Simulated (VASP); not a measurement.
Wanted: the native input for a VASP 6.6.1 run.

| Property | Result |
| --- | --- |
| Task | single point |
| Functional | PBEsol |
| Potentials or basis | VASP PAW PBE potentials, release 64 (Mg, Zr_sv, F) |
| Cutoff | 520 eV |
| k mesh | 2 × 2 × 1, shifted |
| Occupations | gaussian, width 0.1 eV |
| Spin | no spin polarisation |
| Dipole correction | no |
| Further INCAR settings | LREAL = Auto; ALGO = Normal; EDIFF = 1e-06; NBANDS = 70; ISYM = 0 |

The structure of MgZrF6 lies in POSCAR:

```
MgZrF6
1.0
    3.9880165500      0.0000000000     -3.9880165500
   -3.9880165500      0.0000000000     -3.9880165500
    0.0000000000      7.9760331000      0.0000000000
Mg Zr F
2 2 12
Direct
    0.5000000000      0.5000000000      0.0000000000
    0.0000000000      0.0000000000      0.5000000000
    0.5000000000      0.5000000000      0.5000000000
    0.0000000000      0.0000000000      0.0000000000
    0.2523769200      0.7476230800      0.0000000000
    0.7523769200      0.2476230800      0.5000000000
    0.7476230800      0.2523769200      0.0000000000
    0.2476230800      0.7523769200      0.5000000000
    0.5000000000      0.5000000000      0.7523769200
    0.0000000000      0.0000000000      0.2523769200
    0.5000000000      0.5000000000      0.2476230800
    0.0000000000      0.0000000000      0.7476230800
    0.7476230800      0.7476230800      0.0000000000
    0.2476230800      0.2476230800      0.5000000000
    0.2523769200      0.2523769200      0.0000000000
    0.7523769200      0.7523769200      0.5000000000
```

The input as run:

INCAR

```
SYSTEM = MgZrF6
PREC = Accurate ; ENCUT = 520
EDIFF = 1E-6 ; ISMEAR = 0
SIGMA = 0.1 ; LREAL = Auto
LASPH = .TRUE. ; NELM = 80
ALGO = Normal ; ISIF = 2
LWAVE = .FALSE. ; LCHARG = .FALSE.
GGA = PS ; ISYM = 0
NBANDS = 70
```

KPOINTS

```
Automatic mesh
0
Gamma
  2 2 1
  0.5 0.5 0
```

Potentials or basis: VASP PAW PBE potentials, release 64 (Mg, Zr_sv, F).

Command:

```sh
$ cat potpaw_PBE.64/Mg/POTCAR potpaw_PBE.64/Zr_sv/POTCAR potpaw_PBE.64/F/POTCAR > POTCAR
$ mpirun -np 1 vasp_std > vasp.out
```

Results of the run:

The pressure is -0.2 GPa, the largest force is 0.146 eV/Å and the band gap on the k mesh is 6.85 eV.

Caveat: the k points lie up to 0.79 Å⁻¹ apart; the PAW data sets were made with another functional, which shifts forces and pressure a little; a shifted mesh leaves out Γ, where band edges can lie.

Wall time 62 s on 1 thread of Intel(R) Xeon(R) Platinum 8259CL CPU @ 2.50GHz (Skylake/Cascade Lake) (shared host), peak memory 0.31 GiB.
